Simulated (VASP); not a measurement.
# A few sheets of TlF: relaxation and electronic structure, part 3 of 3

How does a few sheets of TlF behave as a surface?

VASP 6.6.1, plane waves and PAW; the level of theory is named at each step.

So far. Step 2 (Surface relaxation): The run ended after 12 ionic steps, 0.237 eV below its first step, once the forces on the free atoms met EDIFFG = -0.03. Step 3 (Vacuum level and density of states): The vacuum level lies 5.17 eV above the highest filled level at the upper face; both faces agree, as the slab has next to no dipole.

## Step 4: Tunnelling image, filled states within 1 eV

Level of this step: r2SCAN; plane waves and PAW (Tl, F) (VASP).

A partial density over this window, at constant height above the top atom, is the Tersoff-Hamann picture of a tunnelling image.

INCAR reads:

```
SYSTEM = TlF
PREC = Normal
ENCUT = 400
EDIFF = 1E-05
NELM = 120
ISMEAR = 0
SIGMA = 0.05
LREAL = .FALSE.
ALGO = Normal
METAGGA = R2SCAN
LASPH = .TRUE.
NBANDS = 32
LWAVE = .FALSE.
LCHARG = .FALSE.
ISTART = 1
LPARD = .TRUE.
NBMOD = -2
EINT = -3.651 -2.631
LSEPB = .FALSE.
LSEPK = .FALSE.
```

POSCAR reads:

```
TlF
1.0
    3.8040000000      0.0000000000      0.0000000000
    0.0000000000      3.8040000000      0.0000000000
    0.0000000000      0.0000000000     21.1200000000
Tl F
3 3
Direct
    0.5000000000      0.5000000000      0.6315980095
    0.0000000000      0.0000000000      0.5000000000
    0.5000000000      0.5000000000      0.3684019905
    0.0000000000      0.0000000000      0.6252754493
    0.5000000000      0.5000000000      0.5000000000
    0.0000000000      0.0000000000      0.3747245507
```

KPOINTS reads:

```
Automatic mesh
0
Gamma
6 6 1
0 0 0
```

The projector-augmented-wave data sets are Tl and F (PBE family, release 64).

The WAVECAR or CHGCAR of an earlier step is read.

Command:

```console
$ mpirun -np 2 vasp_std
```

Log:

```text
[banner, memory and clock lines left out]
running    2 mpi-ranks, on    1 nodes
 distrk:  each k-point on    2 cores,    1 groups
 distr:  one band on    1 cores,    2 groups

 POSCAR found type information on POSCAR TlF
 POSCAR found :  2 types and       6 ions
|                                                                             |
|               ----> ADVICE to this user running VASP <----                  |
|                                                                             |
|     You enforced a specific xc type in the INCAR file but a different       |
|     [... a line on the potential file left out ...]
|     I HOPE YOU KNOW WHAT YOU ARE DOING!                                     |
|                                                                             |

 LDA part: xc-table for (None), standard interpolation
 found WAVECAR, reading the header
 POSCAR, INCAR and KPOINTS ok, starting setup
 FFT: planning ... GRIDC
 FFT: planning ... GRID_SOFT
 FFT: planning ... GRID
 reading WAVECAR
 the WAVECAR file was read successfully
Calculating partial charge density.
NDMOD =  -2
Energy range energy from INCAR:   -3.651  -2.631
No KPOINTS given: use all of them.

*****************************************************
* Parameters from pardens
*****************************************************

NBMOD is set to  -2
Selected energy range (EINT)   -3.6510  -2.6310
Selected all k-points to calculate charge density.
k-point no.    1; bands inside the range    0

k-point no.    2; bands inside the range    0

k-point no.    3; bands inside the range    2
  14  15
k-point no.    4; bands inside the range    3
  13  14  15
k-point no.    5; bands inside the range    1
  15
k-point no.    6; bands inside the range    2
  14  15
k-point no.    7; bands inside the range    3
  13  14  15
k-point no.    8; bands inside the range    1
  15
k-point no.    9; bands inside the range    1
  15
k-point no.   10; bands inside the range    1
  15
Finished calculating partial charge density.
VASP will stop now.
```

The job ended after 4.2 s (2 MPI ranks of AMD EPYC 7R43, shared host).

OUTCAR, selected parts (step 4):

```text
The static configuration has the point symmetry D_4h.

 Found     10 irreducible k-points:

   NELECT =      30.0000    total number of electrons

[... 8 parts as in an earlier step ...]
```

Local density of states in the window along a and b. Constant height, 2.5 Å above the top atom.

Ten even steps from '_' (0.35 × 1e-4 e/Å³) to '@' (9.20 × 1e-4 e/Å³), each cell a mean:
```
____________________......................__________________
________________..............................______________
______________..........::::::::::::::..........____________
____________......::::::::--------::::::::........__________
________........::::::------======------::::::........______
______......::::::----====++++++++++====----::::........____
____........::----==++++************++++====--::::........__
..........::::--==++++**############****++====--::::........
........::::--====++**##%%%%%%%%%%%%####**++==----::::......
........::::--==++**####%%@@@@@@@@@@%%##**++++==--::::......
......::::----==++**##%%%%@@@@@@@@@@%%####**++==--::::......
......::::----==++**####%%@@@@@@@@@@%%####**++==--::::......
........::::--==++****##%%%%@@@@@@%%%%##**++====--::::......
........::::----==++****####%%%%%%####****++==--::::........
__........::::----==++********##******++++==----::::........
____........::::----====++++++++++++++====----::::......____
______........::::------==============----::::::......______
__________........::::::--------------::::::........________
____________..........::::::::::::::::::........____________
________________..............::..............______________
__________________........................__________________
______________________..................____________________
```
Columns: along a (fractional) from 0 to 0.975; rows upwards: along b (fractional) from 0 to 0.975.

Partial charge density in the ca plane at fractional y = 0.000, with atoms of Tl and F within 0.2 Å of it. It is the smooth field of the valence electrons, not physical close to the nuclei.

Values in units of 1e-1 Å⁻³, 6 rows by 16 columns, each cell a mean:
```
0.0 0.0 0.0 0.0 0.0 0.0 0.0 1.8 2.3 0.3 0.7 0.6 0.5 3.5 0.1 0.0
0.0 0.0 0.0 0.0 0.0 0.0 0.0 0.1 0.1 0.2 0.5 0.3 0.1 0.2 0.0 0.0
0.0 0.0 0.0 0.0 0.0 0.0 0.0 0.0 0.0 0.0 0.1 0.1 0.0 0.0 0.0 0.0
0.0 0.0 0.0 0.0 0.0 0.0 0.0 0.0 0.0 0.1 0.2 0.1 0.0 0.0 0.0 0.0
0.0 0.0 0.0 0.0 0.0 0.0 0.0 0.3 0.3 0.2 0.6 0.4 0.1 0.4 0.0 0.0
0.0 0.0 0.0 0.0 0.0 0.0 0.0 2.8 3.6 0.3 0.7 0.6 0.8 5.5 0.2 0.0
```
Columns run along c (16.0 Å, from fractional 0.00 to 0.76 of the cell), rows up along a (3.8 Å). Atoms in or near the plane, at fractional coordinates: Tl at (0.50, 0.00), F at (0.63, 0.00), F at (0.37, 0.00).

Shared out to the nearest atoms, the partial charge density has 56 % on F; its largest share on one atom is 22 % (Tl2), and it takes 5 of the 6 atoms to pass 80 %.

Between its 5th and 95th percentile the partial density varies by a factor of 12, which sets the contrast of the image.

## Step 5: Tunnelling image, empty states within 1 eV

A partial density over this window, at constant height above the top atom, is the Tersoff-Hamann picture of a tunnelling image.

INCAR, as its differences from that of step 4:

```diff
@@ -17,3 +17,3 @@
 NBMOD = -2
-EINT = -3.651 -2.631
+EINT = 0.068 1.088
 LSEPB = .FALSE.
```

POSCAR is that of step 4.

KPOINTS is that of step 4.

The WAVECAR or CHGCAR of an earlier step is read.

Command:

```console
$ mpirun -np 2 vasp_std
```

Log:

```text
 LDA part: xc-table for (None), standard interpolation
 found WAVECAR, reading the header
 POSCAR, INCAR and KPOINTS ok, starting setup
 FFT: planning ... GRIDC
 FFT: planning ... GRID_SOFT
 FFT: planning ... GRID
 reading WAVECAR
 the WAVECAR file was read successfully
Calculating partial charge density.
NDMOD =  -2
Energy range energy from INCAR:    0.068   1.088
No KPOINTS given: use all of them.

NBMOD is set to  -2
Selected energy range (EINT)    0.0680   1.0880
Selected all k-points to calculate charge density.
k-point no.    1; bands inside the range    1
  16
k-point no.    2; bands inside the range    0

k-point no.    3; bands inside the range    1
  16
k-point no.    4; bands inside the range    2
  16  17
k-point no.    5; bands inside the range    0

k-point no.    6; bands inside the range    1
  16
k-point no.    7; bands inside the range    2
  16  17
k-point no.    8; bands inside the range    0

k-point no.    9; bands inside the range    0

k-point no.   10; bands inside the range    0

Finished calculating partial charge density.
VASP will stop now.

[... 3 parts as in an earlier step ...]
```

Wall time 4 s (2 MPI ranks); 6.6 s of CPU time.

From OUTCAR (step 5):

```text
   NELECT =      30.0000    total number of electrons

[... 8 parts as in an earlier step ...]

[... 2 further parts left out ...]
```

Local density of states in the window along a and b. Constant height, 2.5 Å above the top atom.

Values in units of 1e-3 e/Å³, 12 rows by 16 columns, each cell a mean:
```
0.9 0.9 1.0 1.2 1.3 1.5 1.6 1.7 1.7 1.6 1.5 1.4 1.2 1.1 1.0 0.9
1.0 1.1 1.2 1.3 1.5 1.6 1.8 1.8 1.9 1.8 1.7 1.5 1.4 1.2 1.1 1.0
1.2 1.2 1.4 1.5 1.7 1.9 2.1 2.2 2.2 2.1 2.0 1.8 1.6 1.4 1.3 1.2
1.4 1.4 1.6 1.8 2.0 2.3 2.5 2.6 2.6 2.5 2.3 2.1 1.9 1.7 1.5 1.4
1.5 1.6 1.8 2.0 2.3 2.6 2.8 3.0 3.0 2.9 2.7 2.4 2.1 1.9 1.7 1.6
1.6 1.7 1.9 2.1 2.4 2.7 3.1 3.3 3.3 3.2 2.9 2.5 2.2 2.0 1.8 1.6
1.6 1.7 1.9 2.1 2.4 2.7 3.0 3.2 3.2 3.1 2.8 2.5 2.2 1.9 1.7 1.6
1.5 1.6 1.7 1.9 2.2 2.5 2.7 2.9 2.9 2.8 2.6 2.3 2.0 1.8 1.6 1.5
1.3 1.4 1.5 1.7 1.9 2.2 2.3 2.5 2.5 2.4 2.2 2.0 1.8 1.6 1.4 1.3
1.1 1.2 1.3 1.4 1.6 1.8 2.0 2.1 2.1 2.0 1.9 1.7 1.5 1.3 1.2 1.1
1.0 1.0 1.1 1.2 1.4 1.6 1.7 1.8 1.8 1.7 1.6 1.5 1.3 1.2 1.0 1.0
0.9 0.9 1.0 1.2 1.3 1.4 1.6 1.6 1.6 1.6 1.5 1.4 1.2 1.1 1.0 0.9
```
Columns: along a (fractional) from 0 to 0.975; rows upwards: along b (fractional) from 0 to 0.975.

Partial charge density in the ca plane at fractional y = 0.000, with atoms of Tl and F within 0.2 Å of it. It is the smooth field of the valence electrons, not physical close to the nuclei.

Ten even steps from '0' (-0.022 Å⁻³) to '9' (0.060 Å⁻³), each cell a mean:
```
22222222222222222222357423331023332475322222
22222222222222222222233233444344432233222222
22222222222222222333322333455555433323333322
22222222222222223333333334445554443333333332
22222222222222223333333334444444443333333332
22222222222222223333333334444444443333333332
22222222222222223333333334455555433333333332
22222222222222222333222233455455433222333322
22222222222222222222344323443234432344222222
22222222222222222222379423331013332596322222
```
Columns run along c (16.0 Å, from fractional 0.00 to 0.76 of the cell), rows up along a (3.8 Å). Atoms in or near the plane, at fractional coordinates: Tl at (0.50, 0.00), F at (0.63, 0.00), F at (0.37, 0.00).

Shared out to the nearest atoms, the partial charge density (by size) has 64 % on Tl; its largest share on one atom is 22 % (Tl1), and it takes 5 of the 6 atoms to pass 80 %.

Between its 5th and 95th percentile the partial density varies by a factor of 3.0, which sets the contrast of the image.

## Step 6: Putting the energies together

This step: slab, r2SCAN; plane waves and PAW (VASP 6.6.1).

This step runs nothing: it gathers the runs above.

Numbers from this step:

- ionisation potential at the upper face: 5.174 eV

## Step 7: Slab, bad settings

This step: r2SCAN, spin-polarised, with small moments to start from; plane waves and PAW (Tl, F) (VASP 6.6.1).

As a lesson, the run is repeated with a fault in its input.

INCAR reads:

```
SYSTEM = TlF
PREC = Normal
ENCUT = 400
EDIFF = 1E-06
NELM = 63
ISMEAR = 0
SIGMA = 0.05
LREAL = .FALSE.
ALGO = Normal
METAGGA = R2SCAN
LASPH = .TRUE.
NBANDS = 21
LORBIT = 11
LWAVE = .FALSE.
LCHARG = .FALSE.
KPAR = 2
IDIPOL = 3
LDIPOL = .TRUE.
DIPOL = 0.5 0.5 0.5
LVHAR = .TRUE.
LVACPOTAV = .TRUE.
ISPIN = 2
MAGMOM = 1.0 1.0 1.0 1.0 1.0
```

POSCAR is that of step 5.

KPOINTS is that of step 5.

Command:

```console
$ mpirun -np 2 vasp_std
```

Log:

```text
running    2 mpi-ranks, on    1 nodes
[...]
-----------------------------------------------------------------------------
|                                                                             |
|     EEEEEEE  RRRRRR   RRRRRR   OOOOOOO  RRRRRR      ###     ###     ###     |
|     E        R     R  R     R  O     O  R     R     ###     ###     ###     |
|     E        R     R  R     R  O     O  R     R     ###     ###     ###     |
|     EEEEE    RRRRRR   RRRRRR   O     O  RRRRRR       #       #       #      |
|     E        R   R    R   R    O     O  R   R                               |
|     E        R    R   R    R   O     O  R    R      ###     ###     ###     |
|     EEEEEEE  R     R  R     R  OOOOOOO  R     R     ###     ###     ###     |
|                                                                             |
|     ERROR: You have set 5 value(s) for MAGMOM; however for                  |
|     spin-polarized calculations (ISPIN=2), MAGMOM has to be a list of       |
|     NIONS values. NIONS=6 in your calculation.                              |
|                                                                             |
|       ---->  I REFUSE TO CONTINUE WITH THIS SICK JOB ... BYE!!! <----       |
|                                                                             |
 -----------------------------------------------------------------------------

1
1
```

The job ended after 3.2 s (2 MPI ranks).

The run ended with an error.

VASP's message: “ERROR: You have set 5 value(s) for MAGMOM; however for spin-polarized calculations (ISPIN=2), MAGMOM has to be a list of”. No number of this run is used.

The fault in the input: wrong count of starting moments (ISPIN = 2 and MAGMOM = "1.0 1.0 1.0 1.0 1.0"). MAGMOM needs one number an atom.

## Step 8: What came out

```json
{"ionisation potential of the clean slab": "5.17 eV"}
```

In words: The ionisation potential is 5.17 eV at both faces. The atom that ends on top (Tl) moved inwards by 0.28 Å, counted from the mean of all atoms. Semilocal band edges put the ionisation potential too low and the gap too small. Spin-orbit coupling is left out, which matters for the heavy elements here. The cell in the plane was kept as given and was not relaxed here. The slab has a gap, so the level below the vacuum is counted from the highest filled level.

[Lines on the potential files, build, host, timing and source positions are cut from VASP's logs without a mark.]

[Logs are printed without paths, hosts, clocks, repeated set-up lines and the standing remarks that a program may print on its own settings, such as how far it seeks lower states.]

[Hosts, paths, dates, database ids (printed as entryN), source tags and the programs' standing remarks are cut or masked in the printed files.]

[Runs that stopped without an error message from VASP are left out.]

[In band tables of VASP the shares of atoms and orbitals are scaled to a sum of 1 inside the atoms' spheres.]
